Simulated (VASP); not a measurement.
# SrMn2As2 (P-3m1) in VASP: notebook

Runs on SrMn2As2. Level: r2SCAN. Tasks: single point.

All numbers are computed with VASP 6.6.1; they aren't measurements. Logs are shortened: lines on timing, memory, paths and dates and some standing lists are left out, and cuts for length are marked.

### Step 1. The cell of the first run

It takes space group P-3m1 (No. 164, trigonal). Conventional cell: a = 4.076 Å, b = 4.076 Å, c = 7.351 Å, α = 90.00°, β = 90.00°, γ = 120.00°. Within 4.1 Å of Sr (site symmetry -3m) lie 6 As at 3.14 Å and 6 Mn at 3.70 Å and 6 Sr at 4.08 Å. Within 3.2 Å of Mn (site symmetry 3m) lie 4 As at 2.43 to 2.48 Å and 3 Mn at 2.88 Å. Within 3.2 Å of As (site symmetry 3m) lie 4 Mn at 2.43 to 2.48 Å and 3 Sr at 3.14 Å.

### Step 2. Single point, r2SCAN, collinear spin, antiferromagnetic start

Contents of POSCAR:

```
SrMn2As2
1.0
    4.0763099900      0.0000000000      0.0000000000
   -2.0381549900      3.5301880000      0.0000000000
    0.0000000000      0.0000000000      7.3514670000
Sr Mn As
1 2 2
Direct
    0.0000000000      0.0000000000      0.0000000000
    0.6666666667      0.3333333333      0.3876830000
    0.3333333333      0.6666666667      0.6123170000
    0.6666666667      0.3333333333      0.7179570000
    0.3333333333      0.6666666667      0.2820430000
```

Contents of INCAR.step1:

```
SYSTEM = SrMn2As2
PREC     = Accurate       ! precision mode
ENCUT    = 520            ! plane-wave cutoff, eV
ISMEAR   = -1             ! smearing method
SIGMA    = 0.15           ! smearing width, eV
LREAL    = .FALSE.        ! projectors in reciprocal space
LASPH    = .TRUE.         ! aspherical terms in the spheres
NELM     = 150            ! most SCF steps
ISPIN    = 2              ! spin polarisation
MAGMOM   = 0 3.2 -3.2 0 0 ! initial moments
LMAXMIX  = 4              ! l up to which the mixer works
NBANDS   = 35             ! bands
GGA      = PE             ! functional
ALGO     = Normal         ! electronic algorithm
EDIFF    = 1E-4           ! SCF threshold, eV
LWAVE    = .TRUE.         ! write WAVECAR
LCHARG   = .FALSE.        ! write CHGCAR
```

Contents of INCAR.step2:

```
SYSTEM = SrMn2As2
PREC     = Accurate       ! precision mode
ENCUT    = 520            ! plane-wave cutoff, eV
EDIFF    = 1E-6           ! SCF threshold, eV
ISMEAR   = -1             ! smearing method
SIGMA    = 0.15           ! smearing width, eV
LREAL    = .FALSE.        ! projectors in reciprocal space
LASPH    = .TRUE.         ! aspherical terms in the spheres
NELM     = 150            ! most SCF steps
ALGO     = Normal         ! electronic algorithm
ISIF     = 2              ! what is computed and relaxed
LWAVE    = .FALSE.        ! write WAVECAR
LCHARG   = .FALSE.        ! write CHGCAR
ISPIN    = 2              ! spin polarisation
MAGMOM   = 0 3.2 -3.2 0 0 ! initial moments
LORBIT   = 11             ! projections on sites
LMAXMIX  = 4              ! l up to which the mixer works
METAGGA  = R2SCAN         ! meta-GGA
LMIXTAU  = .TRUE.       
NBANDS   = 35             ! bands
ISTART   = 1
```

Contents of KPOINTS:

```
Automatic mesh
0
G
  7 7 4
  0 0 0
```

Potentials or basis: VASP PAW PBE potentials, release 64 (Sr_sv, Mn_pv, As).

The run is started by

```console
> cat potpaw_PBE.64/Sr_sv/POTCAR potpaw_PBE.64/Mn_pv/POTCAR potpaw_PBE.64/As/POTCAR > POTCAR
> cp INCAR.step1 INCAR
> mpirun -np 1 vasp_std > vasp.out
> cp INCAR.step2 INCAR
> mpirun -np 1 vasp_std > vasp.out
```

OUTCAR:

```text
SYSTEM = SrMn2As2
   PREC = Accurate
   ENCUT = 520
   EDIFF = 1E-6
   ISMEAR = -1
   LREAL = .FALSE.
   LASPH = .TRUE.
   NELM = 150
   ISIF = 2
   ISPIN = 2
   LORBIT = 11
   METAGGA = R2SCAN
   ISTART = 1

 ion  position               nearest neighbor table
   1  0.000  0.000  0.000-   5 3.14   4 3.14   5 3.14   4 3.14   4 3.14   5 3.14   3 3.70   2 3.70
                             3 3.70   2 3.70   3 3.70   2 3.70
   2  0.667  0.333  0.388-   4 2.43   5 2.48   5 2.48   5 2.48   3 2.88   3 2.88   3 2.88   1 3.70
                             1 3.70   1 3.70
   3  0.333  0.667  0.612-   5 2.43   4 2.48   4 2.48   4 2.48   2 2.88   2 2.88   2 2.88   1 3.70
                             1 3.70   1 3.70
   4  0.667  0.333  0.718-   2 2.43   3 2.48   3 2.48   3 2.48   1 3.14   1 3.14   1 3.14
   5  0.333  0.667  0.282-   3 2.43   2 2.48   2 2.48   2 2.48   1 3.14   1 3.14   1 3.14

  LATTYP: Found a hexagonal cell.
 ALAT       =     4.0763099900
 C/A-ratio  =     1.8034612230

  Lattice vectors:

 A1 = (   4.0763099900,   0.0000000000,   0.0000000000)
 A2 = (  -2.0381549900,   3.5301880000,   0.0000000000)
 A3 = (   0.0000000000,   0.0000000000,   7.3514670000)

Analysis of symmetry for initial positions (statically):
=====================================================================
 Subroutine PRICEL returns:
 Original cell was already a primitive cell.

 Routine SETGRP: Setting up the symmetry group for a
 hexagonal supercell.

 Subroutine GETGRP returns: Found 12 space group operations
 (whereof 12 operations were pure point group operations)
 out of a pool of 24 trial point group operations.

The static configuration has the point symmetry D_3d.

Analysis of symmetry for dynamics (positions and initial velocities):
=====================================================================
 Subroutine PRICEL returns:
 Original cell was already a primitive cell.

 Routine SETGRP: Setting up the symmetry group for a
 hexagonal supercell.

 Subroutine GETGRP returns: Found 12 space group operations
 (whereof 12 operations were pure point group operations)
 out of a pool of 24 trial point group operations.

The dynamic configuration has the point symmetry D_3d.

Analysis of structural, dynamic, and magnetic symmetry:
=====================================================================
 Subroutine PRICEL returns:
 Original cell was already a primitive cell.

 Routine SETGRP: Setting up the symmetry group for a
 hexagonal supercell.

 Subroutine GETGRP returns: Found 12 space group operations
 (whereof 12 operations were pure point group operations)
 out of a pool of 24 trial point group operations.

The overall configuration has the point symmetry D_3d.

 Subroutine INISYM returns: Found 12 space group operations
 (whereof 12 operations are pure point group operations),
 and found     1 'primitive' translations

----------------------------------------------------------------------------------------

                                     Primitive cell

  volume of cell :     105.7886

  direct lattice vectors                    reciprocal lattice vectors
     4.076309990  0.000000000  0.000000000     0.245319910  0.141635516  0.000000000
    -2.038154990  3.530188000  0.000000000     0.000000000  0.283271033  0.000000000
     0.000000000  0.000000000  7.351467000     0.000000000  0.000000000  0.136027272

  length of vectors
     4.076309990  4.076309983  7.351467000     0.283271032  0.283271033  0.136027272

  position of ions in fractional coordinates (direct lattice)
     0.000000000  0.000000000  0.000000000
     0.666666667  0.333333333  0.387683000
     0.333333333  0.666666667  0.612317000
     0.666666667  0.333333333  0.717957000
     0.333333333  0.666666667  0.282043000

  ion indices of the primitive-cell ions
   primitive index   ion index
                 1           1
                 2           2
                 3           3
                 4           4
                 5           5

----------------------------------------------------------------------------------------

 KPOINTS: Automatic mesh

Automatic generation of k-mesh.
 Grid dimensions read from file:
 generate k-points for:    7    7    4

 Generating k-lattice:

  Cartesian coordinates                     Fractional coordinates (reciprocal lattice)
     0.035045701  0.020233645  0.000000000     0.142857143 -0.000000000  0.000000000
     0.000000000  0.040467290  0.000000000     0.000000000  0.142857143  0.000000000
     0.000000000  0.000000000  0.034006818     0.000000000  0.000000000  0.250000000

  Length of vectors
     0.040467290  0.040467290  0.034006818

  Shift w.r.t. Gamma in fractional coordinates (k-lattice)
     0.000000000  0.000000000  0.000000000

 Subroutine IBZKPT returns following result:
 ===========================================

 Found     28 irreducible k-points:

 Following reciprocal coordinates:
            Coordinates               Weight
  0.000000  0.000000  0.000000      1.000000
  0.142857  0.000000  0.000000      6.000000
  0.285714  0.000000  0.000000      6.000000
  0.428571 -0.000000  0.000000      6.000000
  0.142857  0.142857  0.000000      6.000000
  0.285714  0.142857  0.000000     12.000000
[... 16 lines left out ...]
  0.285714  0.000000  0.500000      6.000000
  0.428571 -0.000000  0.500000      6.000000
 [... further k-points ...]
   k-points           NKPTS =     28   k-points in BZ     NKDIM =     28   number of bands    NBANDS=     35
   number of dos      NEDOS =    301   number of ions     NIONS =      5
   total plane-waves  NPLWV =  50400
   dimension x,y,z NGX =    30 NGY =   30 NGZ =   56
   dimension x,y,z NGXF=    60 NGYF=   60 NGZF=  112
   ions per type =               1   2   2
   NGX,Y,Z   is equivalent  to a cutoff of  12.24, 12.24, 12.66 a.u.
   NGXF,Y,Z  is equivalent  to a cutoff of  24.47, 24.47, 25.33 a.u.
 SYSTEM =  SrMn2As2
   PREC   = accura    normal or accurate (medium, high low for compatibility)
   ISTART =      1    job   : 0-new  1-cont  2-samecut
   ICHARG =      0    charge: 1-file 2-atom 10-const
   ISPIN  =      2    spin polarized calculation?
   LNONCOLLINEAR =      F non collinear calculations
   LSORBIT =      F    spin-orbit coupling
   LASPH  =      T    aspherical Exc in radial PAW
   ENCUT  =  520.0 eV  38.22 Ry    6.18 a.u.   7.58  7.58 13.67*2*pi/ulx,y,z
   NELM   =    150;   NELMIN=  2; NELMDL=  0     # of ELM steps
   EDIFF  = 0.1E-05   stopping-criterion for ELM
   LREAL  =      F    real-space projection
   EDIFFG = 0.1E-04   stopping-criterion for IOM
   NSW    =      0    number of steps for IOM
   IBRION =     -1    ionic relax: 0-MD 1-quasi-New 2-CG
   NFREE  =      0    steps in history (QN), initial steepest desc. (CG)
   ISIF   =      2    stress and relaxation
   ISYM   =      2    0-nonsym 1-usesym 2-fastsym
   POTIM  = 0.5000    time-step for ionic-motion
   TEBEG  =    0.0;   TEEND  =   0.0 temperature during run
   PSTRESS=    0.0 pullay stress
   NELECT =      46.0000    total number of electrons
   NUPDOWN=      -1.0000    fix difference up-down
   EMIN   =  10.00;   EMAX   =-10.00  energy-range for DOS
   EFERMI =   0.00;   METHOD = LEGACY
   ISMEAR =    -1;   SIGMA  =   0.15  broadening in eV -4-tet -1-fermi 0-gaus
   EFERMI_NEDOS =   21; number of points for ismear=-14 and -15
   IALGO  =     38    algorithm
   IMIX   =      4    mixing-type and parameters
     AMIX     =   0.40;   BMIX     =  1.00
     AMIX_MAG =   1.60;   BMIX_MAG =  1.00
  volume/ion in A,a.u.               =      21.16       142.78
  Fermi-wavevector in a.u.,A,eV,Ry     =   1.240265  2.343761 20.929255  1.538257
  Thomas-Fermi vector in A             =   2.374713
   LORBIT       =     11    0 simple, 1 ext, 2 COOP (PROOUT), +10 PAW based schemes
   METAGGA = R2SCAN    functional components
   LHFCALC =     F    Hartree Fock is set to
   AEXX    =    0.0000 exact exchange contribution
   IVDW    =     0    specifies the selected vdW correction
   LEPSILON=     F    determine dielectric tensor
   LRPA    =     F    only Hartree local field effects (RPA)
 spin polarized calculation
  energy-cutoff  :      520.00
  volume of cell :      105.79
 maximum number of plane-waves:      2889
   NGX = 15   NGY = 15   NGZ = 27

 number of electron      46.0000056 magnetization      -0.0000000

 number of electron      46.0000056 magnetization       0.0000000

 Free energy of the ion-electron system (eV)
  ---------------------------------------------------
  ext. energy  EPLUGINS =         0.00000000
  ---------------------------------------------------
  free energy    TOTEN  =       -78.50638059 eV

  energy without entropy =      -78.42845499  energy(sigma->0) =      -78.46741779

 E-fermi :   5.4161     XC(G=0): -10.6776

 val. band max:        5.2293624267   @ k =   0.0000   0.1429   0.2500
 cond. band min:       5.4401999780   @ k =   0.0000   0.0000   0.5000
 fundamental gap:      0.2108375513
 Fermi energy:         5.4161339013

 spin component 1

 k-point     1 :       0.0000    0.0000    0.0000
  band No.  band energies     occupation
      1     -47.4622      1.00000
      2     -47.4621      1.00000
      3     -47.3206      1.00000
      4     -42.0925      1.00000
      5     -42.0065      1.00000
      6     -42.0064      1.00000
[... 901 lines left out ...]
     34      11.2832      0.00000
     35      11.6066      0.00000

 [... further k-points ...]

 spin component 2

 k-point     1 :       0.0000    0.0000    0.0000
  band No.  band energies     occupation
      1     -47.4622      1.00000
      2     -47.4621      1.00000
      3     -47.3206      1.00000
      4     -42.0925      1.00000
      5     -42.0065      1.00000
      6     -42.0064      1.00000
[... 901 lines left out ...]
     34      11.2832      0.00000
     35      11.6066      0.00000

 [... further k-points ...]
[... 5 lines left out ...]
  --------------------------------------------------------------------------------------
  -------------------------------------------------------------------------------------
  Total        5.3292913      5.3292913      2.5732291      0.0000000     -0.0000000      0.0000000
  in kB       80.7125360     80.7125358     38.9717573      0.0000001     -0.0000000      0.0000000
  external PRESSURE =      66.7989430 kB  Pullay stress =       0.0000000 kB

 VOLUME and BASIS-vectors are now :
 -----------------------------------------------------------------------------
  energy-cutoff  :      520.00
  volume of cell :      105.79
      direct lattice vectors                 reciprocal lattice vectors
     4.076309990  0.000000000  0.000000000     0.245319910  0.141635516  0.000000000
    -2.038154990  3.530188000  0.000000000     0.000000000  0.283271033  0.000000000
     0.000000000  0.000000000  7.351467000     0.000000000  0.000000000  0.136027272

 POSITION                                       TOTAL-FORCE (eV/Angst)
 -----------------------------------------------------------------------------------
      0.00000      0.00000      0.00000         0.000000      0.000000     -0.000000
      2.03815      1.17673      2.85004         0.000000     -0.000000     -0.067832
      0.00000      2.35346      4.50143        -0.000000      0.000000      0.067832
      2.03815      1.17673      5.27804         0.000000      0.000000      0.817061
      0.00000      2.35346      2.07343        -0.000000      0.000000     -0.817061
 -----------------------------------------------------------------------------------
    total drift:                                0.000000     -0.000000      0.000000

  FREE ENERGIE OF THE ION-ELECTRON SYSTEM (eV)
  ---------------------------------------------------
  free  energy   TOTEN  =       -78.5063805900 eV

  energy  without entropy=      -78.4284549904  energy(sigma->0) =      -78.46741779

 total charge

# of ion       s       p       d       tot
------------------------------------------
    1        2.013   5.876   0.228   8.117
    2        0.320   6.278   4.970  11.568
    3        0.320   6.278   4.970  11.568
    4        1.196   1.739   0.036   2.971
    5        1.196   1.739   0.036   2.971
--------------------------------------------------
tot          5.044  21.910  10.242  37.196

 magnetization (x)

# of ion       s       p       d       tot
------------------------------------------
    1        0.000   0.000   0.000   0.000
    2        0.049   0.068   3.803   3.921
    3       -0.049  -0.068  -3.803  -3.921
    4       -0.001   0.029  -0.010   0.018
    5        0.001  -0.029   0.010  -0.018
--------------------------------------------------
tot          0.000   0.000  -0.000  -0.000
```

Run time: 7.4 min. Hardware: 1 thread of Intel Xeon 6975P-C (Granite Rapids), shared host; peak memory 0.38 GiB.

What came out:

- Free energy: -78.5064 eV
- Pressure: 6.7 GPa
- Largest force: 0.817 eV/Å
- Band gap on the k mesh: zero (filled and empty bands overlap)
- Net moment: 0.00 μB per cell
- Site moments: Sr +0.00; Mn +3.92, -3.92; As +0.02, -0.02 μB
- Valence electrons inside the program's atomic spheres: Sr 8.12; Mn 11.57; As 2.97

Forces on the atoms (eV/Å):
```
Sr   0.000  0.000  0.000
Mn   0.000  0.000 -0.068
Mn   0.000  0.000  0.068
As   0.000  0.000  0.817
As   0.000  0.000 -0.817
```

Caveat: the cell stands under pressure; the antiferromagnetic order is the one typed at the start, and another may lie lower; the PAW data sets were made with another functional, which shifts forces and pressure a little.

(Part 1 of 2 ends here.)

The gap in the log of VASP goes by the Fermi energy; the results here count the filled bands.